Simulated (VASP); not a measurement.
# Li2Pd (P6/mmm) in VASP: further runs

Runs on Li2Pd. Level: PBEsol. Tasks: single point.

Program: VASP 6.6.1. These are calculated values, not measurements. Logs are shortened: lines on timing, memory, paths and dates and some standing lists are left out, and cuts for length are marked.

### Step 1. The cell of the first run

It takes space group P6/mmm (No. 191, hexagonal). The conventional cell has a = 4.257 Å, b = 4.257 Å, c = 2.747 Å, α = 90.00°, β = 90.00°, γ = 120.00°. Li (site symmetry -6m2) has 5 Li at 2.46 to 2.75 Å and 6 Pd at 2.82 Å within 3.2 Å. Pd (site symmetry 6/mmm) has 2 Pd at 2.75 Å and 12 Li at 2.82 Å within 3.6 Å.

### Step 2. Single point, PBEsol

Contents of INCAR:

```
SYSTEM = Li2Pd
PREC = Accurate
ENCUT = 520
EDIFF = 1E-7
ISMEAR = 1
SIGMA = 0.3
LREAL = .False.
LASPH = .True.
NELM = 100
ALGO = Normal
ISIF = 2
LWAVE = .False.
LCHARG = .True.
GGA = PS
LELF = .True.
LVHAR = .True.
NBANDS = 15
```

Contents of KPOINTS:

```
Automatic mesh
0
Gamma
  6 6 8
  0 0 0
```

Contents of POSCAR:

```
Li2Pd
1.0
    4.2568941444      0.0000000000      0.0000000000
   -2.1284470722      3.6865782134      0.0000000000
    0.0000000000      0.0000000000      2.7465134176
Li Pd
2 1
Direct
    0.3333333333      0.6666666667      0.5000000000
    0.6666666667      0.3333333333      0.5000000000
    0.0000000000      0.0000000000      0.0000000000
```

Potentials or basis: VASP PAW PBE potentials, release 64 (Li_sv, Pd).

Launch:

```
$ cat potpaw_PBE.64/Li_sv/POTCAR potpaw_PBE.64/Pd/POTCAR > POTCAR
$ mpirun -np 1 vasp_std > vasp.out
```

OUTCAR:

```text
SYSTEM = Li2Pd
   PREC = Accurate
   ENCUT = 520
   EDIFF = 1E-7
   ISMEAR = 1
   LREAL = .False.
   LASPH = .True.
   NELM = 100
   ISIF = 2
   GGA = PS

 ion  position               nearest neighbor table
   1  0.333  0.667  0.500-   2 2.46   2 2.46   2 2.46   3 2.82   3 2.82   3 2.82   3 2.82   3 2.82
                             3 2.82
   2  0.667  0.333  0.500-   1 2.46   1 2.46   1 2.46   3 2.82   3 2.82   3 2.82   3 2.82   3 2.82
                             3 2.82
   3  0.000  0.000  0.000-   1 2.82   1 2.82   2 2.82   2 2.82   1 2.82   2 2.82   1 2.82   2 2.82
                             2 2.82   2 2.82   1 2.82   1 2.82

  LATTYP: Found a hexagonal cell.
 ALAT       =     4.2568941444
 C/A-ratio  =     0.6451918522

  Lattice vectors:

 A1 = (   4.2568941444,   0.0000000000,   0.0000000000)
 A2 = (  -2.1284470722,   3.6865782134,   0.0000000000)
 A3 = (   0.0000000000,   0.0000000000,   2.7465134176)

Analysis of symmetry for initial positions (statically):
=====================================================================
 Subroutine PRICEL returns:
 Original cell was already a primitive cell.

 Routine SETGRP: Setting up the symmetry group for a
 hexagonal supercell.

 Subroutine GETGRP returns: Found 24 space group operations
 (whereof 24 operations were pure point group operations)
 out of a pool of 24 trial point group operations.

The static configuration has the point symmetry D_6h.

Analysis of symmetry for dynamics (positions and initial velocities):
=====================================================================
 Subroutine PRICEL returns:
 Original cell was already a primitive cell.

 Routine SETGRP: Setting up the symmetry group for a
 hexagonal supercell.

 Subroutine GETGRP returns: Found 24 space group operations
 (whereof 24 operations were pure point group operations)
 out of a pool of 24 trial point group operations.

The dynamic configuration has the point symmetry D_6h.

 Subroutine INISYM returns: Found 24 space group operations
 (whereof 24 operations are pure point group operations),
 and found     1 'primitive' translations

----------------------------------------------------------------------------------------

                                     Primitive cell

  volume of cell :      43.1021

  direct lattice vectors                    reciprocal lattice vectors
     4.256894144  0.000000000  0.000000000     0.234913053  0.135627124  0.000000000
    -2.128447072  3.686578213  0.000000000     0.000000000  0.271254248  0.000000000
     0.000000000  0.000000000  2.746513418     0.000000000  0.000000000  0.364097985

  length of vectors
     4.256894144  4.256893922  2.746513418     0.271254234  0.271254248  0.364097985

  position of ions in fractional coordinates (direct lattice)
     0.333333333  0.666666667  0.500000000
     0.666666667  0.333333333  0.500000000
     0.000000000  0.000000000  0.000000000

  ion indices of the primitive-cell ions
   primitive index   ion index
                 1           1
                 2           2
                 3           3

----------------------------------------------------------------------------------------

 KPOINTS: Automatic mesh

Automatic generation of k-mesh.
 Grid dimensions read from file:
 generate k-points for:    6    6    8

 Generating k-lattice:

  Cartesian coordinates                     Fractional coordinates (reciprocal lattice)
     0.039152176  0.022604521  0.000000000     0.166666667  0.000000000  0.000000000
     0.000000000  0.045209041  0.000000000     0.000000000  0.166666667  0.000000000
     0.000000000  0.000000000  0.045512248     0.000000000  0.000000000  0.125000000

  Length of vectors
     0.045209039  0.045209041  0.045512248

  Shift w.r.t. Gamma in fractional coordinates (k-lattice)
     0.000000000  0.000000000  0.000000000

 Subroutine IBZKPT returns following result:
 ===========================================

 Found     35 irreducible k-points:

 Following reciprocal coordinates:
            Coordinates               Weight
  0.000000  0.000000  0.000000      1.000000
  0.166667  0.000000  0.000000      6.000000
  0.333333  0.000000  0.000000      6.000000
  0.500000  0.000000  0.000000      3.000000
  0.166667  0.166667  0.000000      6.000000
  0.333333  0.166667  0.000000     12.000000
[... 16 lines left out ...]
  0.166667  0.000000  0.375000     12.000000
  0.333333  0.000000  0.375000     12.000000
 [... further k-points ...]
   k-points           NKPTS =     35   k-points in BZ     NKDIM =     35   number of bands    NBANDS=     15
   number of dos      NEDOS =    301   number of ions     NIONS =      3
   total plane-waves  NPLWV =  20480
   dimension x,y,z NGX =    32 NGY =   32 NGZ =   20
   dimension x,y,z NGXF=    64 NGYF=   64 NGZF=   40
   ions per type =               2   1
   NGX,Y,Z   is equivalent  to a cutoff of  12.50, 12.50, 12.11 a.u.
[... 68 lines left out ...]
  band No.  band energies     occupation
      1     -40.9820      2.00000
      2     -40.8875      2.00000
      3      -0.8296      2.00000
      4       0.7496      2.00000
      5       1.4028      2.00000
      6       1.4028      2.00000
      7       3.1993      2.00022
      8       3.1993      2.00022
      9       8.3690     -0.00000
     10       8.3690     -0.00000
     11       9.6865     -0.00000
     12       9.6865     -0.00000
     13      13.1352      0.00000
     14      14.3003      0.00000
     15      15.3892      0.00000

 k-point     2 :       0.1667    0.0000    0.0000
  band No.  band energies     occupation
      1     -40.9763      2.00000
      2     -40.8932      2.00000
      3      -0.6280      2.00000
      4       0.8015      2.00000
      5       1.3983      2.00000
      6       1.5458      2.00000
      7       3.1777      2.00014
      8       3.1951      2.00020
      9       6.5171     -0.00000
     10       7.0276     -0.00000
     11      10.6935      0.00000
     12      11.4215      0.00000
     13      13.7538      0.00000
     14      15.3901      0.00000
     15      15.7727      0.00000

 k-point     3 :       0.3333    0.0000    0.0000
  band No.  band energies     occupation
      1     -40.9618      2.00000
      2     -40.9075      2.00000
      3      -0.2019      2.00000
      4       0.9718      2.00000
      5       1.5600      2.00000
      6       1.9001      2.00000
      7       3.1353      2.00006
      8       3.1867      2.00017
      9       4.2900      0.10837
     10       5.6652     -0.00000
     11      11.0368      0.00000
     12      14.0325      0.00000
     13      15.2029      0.00000
     14      16.8432      0.00000
     15      18.1915      0.00000

 k-point     4 :       0.5000    0.0000    0.0000
  band No.  band energies     occupation
      1     -40.9501      2.00000
      2     -40.9190      2.00000
      3      -0.0081      2.00000
      4       1.0502      2.00000
      5       2.1374      2.00000
      6       2.4967      2.00000
      7       2.5599      2.00000
      8       3.1146      2.00004
      9       3.1826      2.00016
     10       5.0859     -0.00003
     11      11.0874      0.00000
     12      16.5207      0.00000
     13      16.6897      0.00000
     14      17.5818      0.00000
     15      17.8216      0.00000
[... 307 lines left out ...]
 k-point    22 :       0.0000    0.0000    0.3750
  band No.  band energies     occupation
      1     -40.9618      2.00000
      2     -40.8712      2.00000
      3       0.8637      2.00000
      4       1.4283      2.00000
      5       1.4283      2.00000
      6       2.0687      2.00000
      7       2.0687      2.00000
      8       3.4077      2.00586
      9       7.6834     -0.00000
     10      10.5118      0.00000
     11      10.5118      0.00000
     12      11.7180      0.00000
     13      12.6854      0.00000
     14      12.6855      0.00000
     15      16.0639      0.00000

 k-point    23 :       0.1667    0.0000    0.3750
  band No.  band energies     occupation
      1     -40.9565      2.00000
      2     -40.8766      2.00000
      3       1.0707      2.00000
      4       1.3724      2.00000
      5       1.4069      2.00000
      6       2.0389      2.00000
      7       2.1647      2.00000
      8       3.4666      2.01212
      9       7.4830     -0.00000
     10       9.7737     -0.00000
     11      10.0329     -0.00000
     12      11.7310      0.00000
     13      12.4588      0.00000
     14      13.2674      0.00000
     15      16.3334      0.00000

 k-point    24 :       0.3333    0.0000    0.3750
  band No.  band energies     occupation
      1     -40.9428      2.00000
      2     -40.8905      2.00000
      3       1.0914      2.00000
      4       1.2732      2.00000
      5       1.6376      2.00000
      6       2.3527      2.00000
      7       2.3581      2.00000
      8       3.6223      2.04947
      9       6.1619     -0.00000
     10       9.3286     -0.00000
     11       9.3754     -0.00000
     12      11.5727      0.00000
     13      12.3920      0.00000
     14      13.9198      0.00000
     15      15.6162      0.00000

 [... further k-points ...]
[... 5 lines left out ...]
  --------------------------------------------------------------------------------------
  -------------------------------------------------------------------------------------
  Total       -0.7621865     -0.7621864     -1.0381747      0.0000000      0.0000000      0.0000000
  in kB      -28.3317762    -28.3317722    -38.5907318      0.0000000      0.0000000      0.0000000
  external PRESSURE =     -31.7514268 kB  Pullay stress =       0.0000000 kB

 VOLUME and BASIS-vectors are now :
 -----------------------------------------------------------------------------
  energy-cutoff  :      520.00
  volume of cell :       43.10
      direct lattice vectors                 reciprocal lattice vectors
     4.256894144  0.000000000  0.000000000     0.234913053  0.135627124  0.000000000
    -2.128447072  3.686578213  0.000000000     0.000000000  0.271254248  0.000000000
     0.000000000  0.000000000  2.746513418     0.000000000  0.000000000  0.364097985

 POSITION                                       TOTAL-FORCE (eV/Angst)
 -----------------------------------------------------------------------------------
     -0.00000      2.45772      1.37326        -0.000000     -0.000000      0.000000
      2.12845      1.22886      1.37326         0.000000      0.000000     -0.000000
      0.00000      0.00000      0.00000         0.000000      0.000000      0.000000
 -----------------------------------------------------------------------------------
    total drift:                                0.000000     -0.000000     -0.000000

  FREE ENERGIE OF THE ION-ELECTRON SYSTEM (eV)
  ---------------------------------------------------
  free  energy   TOTEN  =       -10.8595582725 eV

  energy  without entropy=      -10.8528596464  energy(sigma->0) =      -10.85732540
```

It took 28 s on 1 thread of Intel Xeon 8259CL, shared host; peak memory 0.16 GiB.

What came out:

* Free energy: -10.8596 eV
* Band gap on the k mesh: zero (bands 8 and 9 overlap by 2.47 eV)

Caveat: the cutoff is under 1.25 times the usual one of these potentials, so pressure, stress and relaxed cells hold a basis-set (Pulay) error; so wide a smearing shifts energies and pressures; the PAW data sets were made with another functional, which shifts forces and pressure a little.

### Step 3. Single point, PBEsol

This run uses another cell than the first one, of 14.72 Å³/atom.

Contents of INCAR:

```
ALGO = Normal
EDIFF = 1E-6
ENCUT = 520
GGA = PS
ISIF = 2
ISMEAR = 1
LASPH = True
LCHARG = False
LREAL = False
LWAVE = False
NBANDS = 15
NELM = 60
PREC = Accurate
SIGMA = 0.3
```

Contents of KPOINTS:

```
k-points
0
Gamma
  6 6 8
```

Contents of POSCAR:

```
Li2Pd
1.0
    4.2912254185      0.0000000000      0.0000000000
   -2.1456127092      3.7163099668      0.0000000000
    0.0000000000      0.0000000000      2.7686636760
Li Pd
2 1
Direct
    0.3333333333      0.6666666667      0.5000000000
    0.6666666667      0.3333333333      0.5000000000
    0.0000000000      0.0000000000      0.0000000000
```

Potentials or basis: VASP PAW PBE potentials, release 64 (Li_sv, Pd).

Launch:

```
$ cat potpaw_PBE.64/Li_sv/POTCAR potpaw_PBE.64/Pd/POTCAR > POTCAR
$ mpirun -np 1 vasp_std > vasp.out
```

Wall time 30 s (1 thread of Intel Xeon 8259CL, shared host); peak memory 0.17 GiB.

It converged, with:

- Free energy: -10.8365 eV
- Band gap on the k mesh: zero (bands 8 and 9 overlap by 2.46 eV)

Levels at points of the mesh, in eV from the Fermi level:
```
           k point  band 4  band 5  band 6  band 7  band 8  band 9  band 10  band 11  band 12  band 13
(0.00, 0.00, 0.00)   -3.25   -2.61   -2.61   -0.88   -0.88    4.23     4.23     5.50     5.50     8.89
(0.50, 0.00, 0.00)   -2.96   -1.91   -1.56   -1.51   -0.97   -0.90     1.01     6.83    12.27    12.45
(0.00, 0.00, 0.50)   -2.80   -2.80   -1.85   -1.85    0.81    1.76     6.60     6.60     7.34    10.28
(0.50, 0.00, 0.50)   -2.99   -2.26   -1.54   -0.92    0.86    1.45     3.79     6.58     6.96     7.25
```

Caveat: the cutoff is under 1.25 times the usual one of these potentials, so pressure, stress and relaxed cells hold a basis-set (Pulay) error; so wide a smearing shifts energies and pressures; the PAW data sets were made with another functional, which shifts forces and pressure a little.

### Step 4. Single point, PBEsol

This run uses another cell than the first one, of 15.07 Å³/atom.

Contents of INCAR:

```
PREC = Accurate
ENCUT = 520
EDIFF = 1E-6
ISMEAR = 1
SIGMA = 0.3
LREAL = F
LASPH = T
NELM = 60
ALGO = Normal
ISIF = 2
LWAVE = F
LCHARG = F
GGA = PS
NBANDS = 15
```

Contents of KPOINTS:

```
regular mesh
0
Gamma
  6 6 8
```

Contents of POSCAR:

```
Li2Pd
1.0
    4.3250159862      0.0000000000      0.0000000000
   -2.1625079931      3.7455734549      0.0000000000
    0.0000000000      0.0000000000      2.7904650750
Li Pd
2 1
Direct
    0.3333333333      0.6666666667      0.5000000000
    0.6666666667      0.3333333333      0.5000000000
    0.0000000000      0.0000000000      0.0000000000
```

Launch:

```
$ cat potpaw_PBE.64/Li_sv/POTCAR potpaw_PBE.64/Pd/POTCAR > POTCAR
$ mpirun -np 1 vasp_std > vasp.out
```

Run time: 30 s. Hardware: 1 thread of Intel Xeon 8259CL, shared host; peak memory 0.17 GiB.

The run converged. Its results:

| Property | Result |
| --- | --- |
| Free energy | -10.8074 eV |
| Band gap on the k mesh | zero (bands 8 and 9 overlap by 2.44 eV) |

Levels at points of the mesh, in eV from the Fermi level:
```tsv
k point	band 5	band 6	band 7	band 8	band 9	band 10	band 11	band 12
(0.00, 0.00, 0.00)	-2.54	-2.54	-0.88	-0.88	4.18	4.18	5.42	5.42
(0.50, 0.00, 0.00)	-1.86	-1.53	-1.49	-0.96	-0.89	1.02	6.68	12.11
(0.00, 0.00, 0.50)	-2.72	-1.81	-1.81	0.79	1.70	6.54	6.54	7.27
(0.50, 0.00, 0.50)	-2.20	-1.51	-0.92	0.88	1.44	3.70	6.43	6.85
```

Caveat: the cutoff is under 1.25 times the usual one of these potentials, so pressure, stress and relaxed cells hold a basis-set (Pulay) error; so wide a smearing shifts energies and pressures; the PAW data sets were made with another functional, which shifts forces and pressure a little.

### Step 5. Single point, PBEsol

This run uses another cell than the first one, of 15.42 Å³/atom.

Contents of INCAR:

```
ALGO = Normal ; EDIFF = 1E-6
ENCUT = 520 ; GGA = PS
ISIF = 2 ; ISMEAR = 1
LASPH = True ; LCHARG = False
LREAL = False ; LWAVE = False
NBANDS = 15 ; NELM = 60
PREC = Accurate ; SIGMA = 0.3
```

Contents of KPOINTS:

```
k-points
0
Gamma
  6 6 8
```

Contents of POSCAR:

```
Li2Pd
1.0
    4.3582866475      0.0000000000      0.0000000000
   -2.1791433237      3.7743866907      0.0000000000
    0.0000000000      0.0000000000      2.8119310345
Li Pd
2 1
Direct
    0.3333333333      0.6666666667      0.5000000000
    0.6666666667      0.3333333333      0.5000000000
    0.0000000000      0.0000000000      0.0000000000
```

Launch:

```
$ cat potpaw_PBE.64/Li_sv/POTCAR potpaw_PBE.64/Pd/POTCAR > POTCAR
$ mpirun -np 1 vasp_std > vasp.out
```

It took 28 s on 1 thread of Intel Xeon 8259CL, shared host; peak memory 0.17 GiB.

Results (log left out):

```yaml
Free_energy: -10.7731 eV
Band_gap_on_the_k_mesh: zero (bands 8 and 9 overlap by 2.43 eV)
```

Levels at points of the mesh, in eV from the Fermi level:
```tsv
k point	band 4	band 5	band 6	band 7	band 8	band 9	band 10	band 11	band 12	band 13
(0.00, 0.00, 0.00)	-3.07	-2.48	-2.48	-0.87	-0.87	4.14	4.14	5.33	5.33	8.60
(0.50, 0.00, 0.00)	-2.82	-1.82	-1.51	-1.47	-0.94	-0.89	1.03	6.53	11.96	12.15
(0.00, 0.00, 0.50)	-2.65	-2.65	-1.77	-1.77	0.76	1.64	6.47	6.47	7.19	9.94
(0.50, 0.00, 0.50)	-2.82	-2.15	-1.48	-0.91	0.89	1.43	3.61	6.29	6.75	7.06
```

Caveat: the cutoff is under 1.25 times the usual one of these potentials, so pressure, stress and relaxed cells hold a basis-set (Pulay) error; so wide a smearing shifts energies and pressures; the PAW data sets were made with another functional, which shifts forces and pressure a little.

### Step 6. The runs side by side

```tsv
cell	gap on the mesh (eV)
a = 4.257, b = 4.257, c = 2.747 Å, angles 90.0, 90.0, 120.0°, 3 atoms	none
a = 4.291, b = 4.291, c = 2.769 Å, angles 90.0, 90.0, 120.0°, 3 atoms	none
a = 4.325, b = 4.325, c = 2.790 Å, angles 90.0, 90.0, 120.0°, 3 atoms	none
a = 4.358, b = 4.358, c = 2.812 Å, angles 90.0, 90.0, 120.0°, 3 atoms	none
```

Alike in all rows: task single point; level PBEsol; potentials or basis VASP PAW PBE potentials, release 64 (Li_sv, Pd); no spin polarisation; k mesh 6 × 6 × 8; cutoff (eV) 520; smearing methfessel-paxton 0.3 eV.

Caveats: the cutoff is under 1.25 times the usual one of these potentials, so pressure, stress and relaxed cells hold a basis-set (Pulay) error; so wide a smearing shifts energies and pressures; the PAW data sets were made with another functional, which shifts forces and pressure a little.

Total energies depend on the potentials used, so only differences within one code and one set of settings carry meaning.
